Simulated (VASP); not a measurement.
# CaZrF6 (Fm-3m) in VASP: notebook

Runs on CaZrF6. Level: PBEsol. Tasks: single point, relaxation of cell and atoms.

Everything below comes from runs of VASP 6.6.1. Logs are shortened: lines on timing, memory, paths and dates and some standing lists are left out, and cuts for length are marked.

## 1. The cell of the first run

It takes space group Fm-3m (No. 225, cubic). The conventional cell has a = 8.511 Å, b = 8.511 Å, c = 8.511 Å, α = 90.00°, β = 90.00°, γ = 90.00°. Within 3.0 Å of Ca (site symmetry m-3m) lie 6 F at 2.25 Å. Within 2.7 Å of Zr (site symmetry m-3m) lie 6 F at 2.01 Å. Within 2.7 Å of F (site symmetry 4mm) lie 1 Zr at 2.01 Å and 1 Ca at 2.25 Å.

## 2. Single point, PBEsol

Contents of INCAR:

```
SYSTEM = CaZrF6
  ALGO = Normal
  EDIFF = 1E-6
  ENCUT = 520
  GGA = PS
  ISIF = 2
  ISMEAR = 0
  LASPH = .TRUE.
  LCHARG = .FALSE.
  LREAL = .FALSE.
  LWAVE = .FALSE.
  NBANDS = 42
  NELM = 60
  PREC = Accurate
  SIGMA = 0.02
```

Contents of KPOINTS:

```
k-points
0
G
  6 6 6
  0 0 0
```

Contents of POSCAR:

```
CaZrF6
1.0
    0.0000000000      4.2554424699      4.2554424699
    4.2554424699      0.0000000000      4.2554424699
    4.2554424699      4.2554424699      0.0000000000
Ca Zr F
1 1 6
Direct
    0.5000000000      0.5000000000      0.5000000000
    0.0000000000      0.0000000000      0.0000000000
    0.7638600580      0.2361399420      0.2361399420
    0.2361399420      0.7638600580      0.7638600580
    0.2361399420      0.7638600580      0.2361399420
    0.7638600580      0.2361399420      0.7638600580
    0.2361399420      0.2361399420      0.7638600580
    0.7638600580      0.7638600580      0.2361399420
```

Potentials or basis: VASP PAW PBE potentials, release 64 (Ca_sv, Zr_sv, F).

Run with:

```
> cat potpaw_PBE.64/Ca_sv/POTCAR potpaw_PBE.64/Zr_sv/POTCAR potpaw_PBE.64/F/POTCAR > POTCAR
> mpirun -np 1 vasp_std > vasp.out
```

OUTCAR:

```text
SYSTEM = CaZrF6
   EDIFF = 1E-6
   ENCUT = 520
   GGA = PS
   ISIF = 2
   ISMEAR = 0
   LASPH = .TRUE.
   LREAL = .FALSE.
   NELM = 60
   PREC = Accurate

 ion  position               nearest neighbor table
   1  0.500  0.500  0.500-   3 2.25   4 2.25   5 2.25   6 2.25   7 2.25   8 2.25
   2  0.000  0.000  0.000-   3 2.01   4 2.01   5 2.01   6 2.01   7 2.01   8 2.01
   3  0.764  0.236  0.236-   2 2.01   1 2.25
   4  0.236  0.764  0.764-   2 2.01   1 2.25
   5  0.236  0.764  0.236-   2 2.01   1 2.25
   6  0.764  0.236  0.764-   2 2.01   1 2.25
   7  0.236  0.236  0.764-   2 2.01   1 2.25
   8  0.764  0.764  0.236-   2 2.01   1 2.25

  LATTYP: Found a face centered cubic cell.
 ALAT       =     8.5108849398

  Lattice vectors:

 A1 = (   0.0000000000,   4.2554424699,   4.2554424699)
 A2 = (   4.2554424699,   0.0000000000,   4.2554424699)
 A3 = (   4.2554424699,   4.2554424699,   0.0000000000)

Analysis of symmetry for initial positions (statically):
=====================================================================
 Subroutine PRICEL returns:
 Original cell was already a primitive cell.

 Routine SETGRP: Setting up the symmetry group for a
 face centered cubic supercell.

 Subroutine GETGRP returns: Found 48 space group operations
 (whereof 48 operations were pure point group operations)
 out of a pool of 48 trial point group operations.

The static configuration has the point symmetry O_h .

Analysis of symmetry for dynamics (positions and initial velocities):
=====================================================================
 Subroutine PRICEL returns:
 Original cell was already a primitive cell.

 Routine SETGRP: Setting up the symmetry group for a
 face centered cubic supercell.

 Subroutine GETGRP returns: Found 48 space group operations
 (whereof 48 operations were pure point group operations)
 out of a pool of 48 trial point group operations.

The dynamic configuration has the point symmetry O_h .

 Subroutine INISYM returns: Found 48 space group operations
 (whereof 48 operations are pure point group operations),
 and found     1 'primitive' translations

----------------------------------------------------------------------------------------

                                     Primitive cell

  volume of cell :     154.1218

  direct lattice vectors                    reciprocal lattice vectors
     0.000000000  4.255442470  4.255442470    -0.117496595  0.117496595  0.117496595
     4.255442470  0.000000000  4.255442470     0.117496595 -0.117496595  0.117496595
     4.255442470  4.255442470  0.000000000     0.117496595  0.117496595 -0.117496595

  length of vectors
     6.018104455  6.018104455  6.018104455     0.203510072  0.203510072  0.203510072

  position of ions in fractional coordinates (direct lattice)
     0.500000000  0.500000000  0.500000000
     0.000000000  0.000000000  0.000000000
     0.763860058  0.236139942  0.236139942
     0.236139942  0.763860058  0.763860058
     0.236139942  0.763860058  0.236139942
     0.763860058  0.236139942  0.763860058
     0.236139942  0.236139942  0.763860058
     0.763860058  0.763860058  0.236139942

  ion indices of the primitive-cell ions
   primitive index   ion index
                 1           1
                 2           2
                 3           3
                 4           4
                 5           5
                 6           6
                 7           7
                 8           8

----------------------------------------------------------------------------------------

 KPOINTS: k-points

Automatic generation of k-mesh.
 Grid dimensions read from file:
 generate k-points for:    6    6    6

 Generating k-lattice:

  Cartesian coordinates                     Fractional coordinates (reciprocal lattice)
    -0.019582766  0.019582766  0.019582766     0.166666667  0.000000000  0.000000000
     0.019582766 -0.019582766  0.019582766     0.000000000  0.166666667  0.000000000
     0.019582766  0.019582766 -0.019582766     0.000000000  0.000000000  0.166666667

  Length of vectors
     0.033918345  0.033918345  0.033918345

  Shift w.r.t. Gamma in fractional coordinates (k-lattice)
     0.000000000  0.000000000  0.000000000

 Subroutine IBZKPT returns following result:
 ===========================================

 Found     16 irreducible k-points:

 Following reciprocal coordinates:
            Coordinates               Weight
  0.000000  0.000000  0.000000      1.000000
  0.166667  0.000000  0.000000      8.000000
  0.333333  0.000000  0.000000      8.000000
  0.500000  0.000000  0.000000      4.000000
  0.166667  0.166667  0.000000      6.000000
  0.333333  0.166667  0.000000     24.000000
[... 8 lines left out ...]
 -0.333333  0.333333  0.166667     24.000000
 -0.333333  0.500000  0.166667     12.000000
   k-points           NKPTS =     16   k-points in BZ     NKDIM =     16   number of bands    NBANDS=     42
   number of dos      NEDOS =    301   number of ions     NIONS =      8
   total plane-waves  NPLWV = 110592
   dimension x,y,z NGX =    48 NGY =   48 NGZ =   48
   dimension x,y,z NGXF=    96 NGYF=   96 NGZF=   96
   ions per type =               1   1   6
   NGX,Y,Z   is equivalent  to a cutoff of  13.26, 13.26, 13.26 a.u.
   NGXF,Y,Z  is equivalent  to a cutoff of  26.52, 26.52, 26.52 a.u.
 SYSTEM =  CaZrF6
   PREC   = accura    normal or accurate (medium, high low for compatibility)
   ISTART =      0    job   : 0-new  1-cont  2-samecut
   ICHARG =      2    charge: 1-file 2-atom 10-const
   ISPIN  =      1    spin polarized calculation?
   LNONCOLLINEAR =      F non collinear calculations
   LSORBIT =      F    spin-orbit coupling
   LASPH  =      T    aspherical Exc in radial PAW
   ENCUT  =  520.0 eV  38.22 Ry    6.18 a.u.  11.19 11.19 11.19*2*pi/ulx,y,z
   NELM   =     60;   NELMIN=  2; NELMDL= -5     # of ELM steps
   EDIFF  = 0.1E-05   stopping-criterion for ELM
   LREAL  =      F    real-space projection
   EDIFFG = 0.1E-04   stopping-criterion for IOM
   NSW    =      0    number of steps for IOM
   IBRION =     -1    ionic relax: 0-MD 1-quasi-New 2-CG
   NFREE  =      0    steps in history (QN), initial steepest desc. (CG)
   ISIF   =      2    stress and relaxation
   ISYM   =      2    0-nonsym 1-usesym 2-fastsym
   POTIM  = 0.5000    time-step for ionic-motion
   TEBEG  =    0.0;   TEEND  =   0.0 temperature during run
   PSTRESS=    0.0 pullay stress
   NELECT =      64.0000    total number of electrons
   NUPDOWN=      -1.0000    fix difference up-down
   EMIN   =  10.00;   EMAX   =-10.00  energy-range for DOS
   EFERMI =   0.00;   METHOD = LEGACY
   ISMEAR =     0;   SIGMA  =   0.02  broadening in eV -4-tet -1-fermi 0-gaus
   EFERMI_NEDOS =   21; number of points for ismear=-14 and -15
   IALGO  =     38    algorithm
   IMIX   =      4    mixing-type and parameters
     AMIX     =   0.40;   BMIX     =  1.00
     AMIX_MAG =   1.60;   BMIX_MAG =  1.00
  volume/ion in A,a.u.               =      19.27       130.01
  Fermi-wavevector in a.u.,A,eV,Ry     =   1.221369  2.308052 20.296373  1.491741
  Thomas-Fermi vector in A             =   2.356553
   LORBIT       =      0    0 simple, 1 ext, 2 COOP (PROOUT), +10 PAW based schemes
   GGA     = PS    functional components
   LHFCALC =     F    Hartree Fock is set to
   AEXX    =    0.0000 exact exchange contribution
   IVDW    =     0    specifies the selected vdW correction
   LEPSILON=     F    determine dielectric tensor
   LRPA    =     F    only Hartree local field effects (RPA)
 non-spin polarized calculation
 Gauss-broadening in eV      SIGMA  =   0.02
  energy-cutoff  :      520.00
  volume of cell :      154.12
 maximum number of plane-waves:      4184
 NGX is ok and might be reduce to    48
   NGX = 23   NGY = 23   NGZ = 23

 number of electron      64.0000007 magnetization

 Free energy of the ion-electron system (eV)
  ---------------------------------------------------
  ext. energy  EPLUGINS =         0.00000000
  ---------------------------------------------------
  free energy    TOTEN  =       -53.67410553 eV

  energy without entropy =      -53.67410553  energy(sigma->0) =      -53.67410553

 E-fermi :  -3.5463     XC(G=0):  -7.6187

 val. band max:       -3.6541344000   @ k =   0.0000   0.0000   0.0000
 cond. band min:       3.3427303874   @ k =   0.0000   0.0000   0.0000
 fundamental gap:      6.9968647874
 Fermi energy:        -3.5463047882

 k-point     1 :       0.0000    0.0000    0.0000
  band No.  band energies     occupation
      1     -49.3891      2.00000
      2     -38.9573      2.00000
      3     -28.0486      2.00000
      4     -28.0486      2.00000
      5     -28.0486      2.00000
      6     -23.2367      2.00000
[... 34 lines left out ...]
     41       6.4545      0.00000
     42       8.0464      0.00000

 k-point     2 :       0.1667    0.0000    0.0000
  band No.  band energies     occupation
      1     -49.3891      2.00000
      2     -38.9573      2.00000
      3     -28.0483      2.00000
      4     -28.0478      2.00000
      5     -28.0478      2.00000
      6     -23.2814      2.00000
[... 34 lines left out ...]
     41       6.5046      0.00000
     42       8.1180      0.00000

 k-point     3 :       0.3333    0.0000    0.0000
  band No.  band energies     occupation
      1     -49.3891      2.00000
      2     -38.9573      2.00000
      3     -28.0475      2.00000
      4     -28.0460      2.00000
      5     -28.0460      2.00000
      6     -23.3543      2.00000
[... 537 lines left out ...]
      4     -28.0488      2.00000
      5     -28.0457      2.00000
      6     -23.3836      2.00000
[... 34 lines left out ...]
     41       6.9938      0.00000
     42       7.0118      0.00000

 k-point    16 :      -0.3333    0.5000    0.1667
  band No.  band energies     occupation
      1     -49.3891      2.00000
      2     -38.9573      2.00000
      3     -28.0502      2.00000
      4     -28.0498      2.00000
      5     -28.0467      2.00000
      6     -23.3473      2.00000
[... 34 lines left out ...]
     41       6.7614      0.00000
     42       6.9622      0.00000

------------------------ aborting loop because EDIFF is reached ----------------------------------------

  FORCE on cell =-STRESS in cart. coord.  units (eV):
  Direction    XX          YY          ZZ          XY          YZ          ZX
  --------------------------------------------------------------------------------------
  -------------------------------------------------------------------------------------
  Total        0.1982122      0.1982122      0.1982122     -0.0000000      0.0000000      0.0000000
  in kB        2.0605198      2.0605198      2.0605198     -0.0000000      0.0000000      0.0000000
  external PRESSURE =       2.0605198 kB  Pullay stress =       0.0000000 kB

 VOLUME and BASIS-vectors are now :
 -----------------------------------------------------------------------------
  energy-cutoff  :      520.00
  volume of cell :      154.12
      direct lattice vectors                 reciprocal lattice vectors
     0.000000000  4.255442470  4.255442470    -0.117496595  0.117496595  0.117496595
     4.255442470  0.000000000  4.255442470     0.117496595 -0.117496595  0.117496595
     4.255442470  4.255442470  0.000000000     0.117496595  0.117496595 -0.117496595

 POSITION                                       TOTAL-FORCE (eV/Angst)
 -----------------------------------------------------------------------------------
      4.25544      4.25544      4.25544        -0.000000     -0.000000      0.000000
      0.00000      0.00000      0.00000        -0.000000     -0.000000      0.000000
      2.00976      4.25544      4.25544         0.039875     -0.000000      0.000000
      6.50113      4.25544      4.25544        -0.039875     -0.000000      0.000000
      4.25544      2.00976      4.25544        -0.000000      0.039875      0.000000
      4.25544      6.50113      4.25544        -0.000000     -0.039875      0.000000
      4.25544      4.25544      2.00976        -0.000000     -0.000000      0.039875
      4.25544      4.25544      6.50113        -0.000000     -0.000000     -0.039875
 -----------------------------------------------------------------------------------
    total drift:                                0.000000      0.000000      0.000000

  FREE ENERGIE OF THE ION-ELECTRON SYSTEM (eV)
  ---------------------------------------------------
  free  energy   TOTEN  =       -53.6741055338 eV

  energy  without entropy=      -53.6741055338  energy(sigma->0) =      -53.67410553
```

It took 57 s on 1 thread of Intel Xeon 6975P-C (Granite Rapids), shared host; peak memory 0.37 GiB.

Results:

| Item | Value |
| --- | --- |
| Free energy | -53.6741 eV |
| Pressure | 0.2 GPa |
| Largest force | 0.040 eV/Å |
| Band gap on the k mesh | 7.00 eV |

Forces in eV/Å, atoms in the order of the input:
```
Ca   0.000  0.000  0.000
Zr   0.000  0.000  0.000
F    0.040  0.000  0.000
F   -0.040  0.000  0.000
F    0.000  0.040  0.000
F    0.000 -0.040  0.000
F    0.000  0.000  0.040
F    0.000  0.000 -0.040
```

Levels at points of the mesh, in eV from the valence-band top:
| k point | band 29 | band 30 | band 31 | band 32 | band 33 | band 34 | band 35 | band 36 |
| --- | --- | --- | --- | --- | --- | --- | --- | --- |
| (0.00, 0.00, 0.00) | -0.50 | 0.00 | 0.00 | 0.00 | 7.00 | 7.00 | 7.00 | 7.63 |
| (0.50, 0.00, 0.00) | -0.36 | -0.21 | -0.21 | -0.14 | 7.20 | 7.25 | 7.25 | 9.50 |
| (0.50, 0.50, 0.00) | -0.49 | -0.49 | -0.49 | 0.00 | 7.03 | 7.30 | 7.30 | 9.72 |

Caveat: the PAW data sets were made with another functional, which shifts forces and pressure a little.

(Continued in part 2 of 2.)
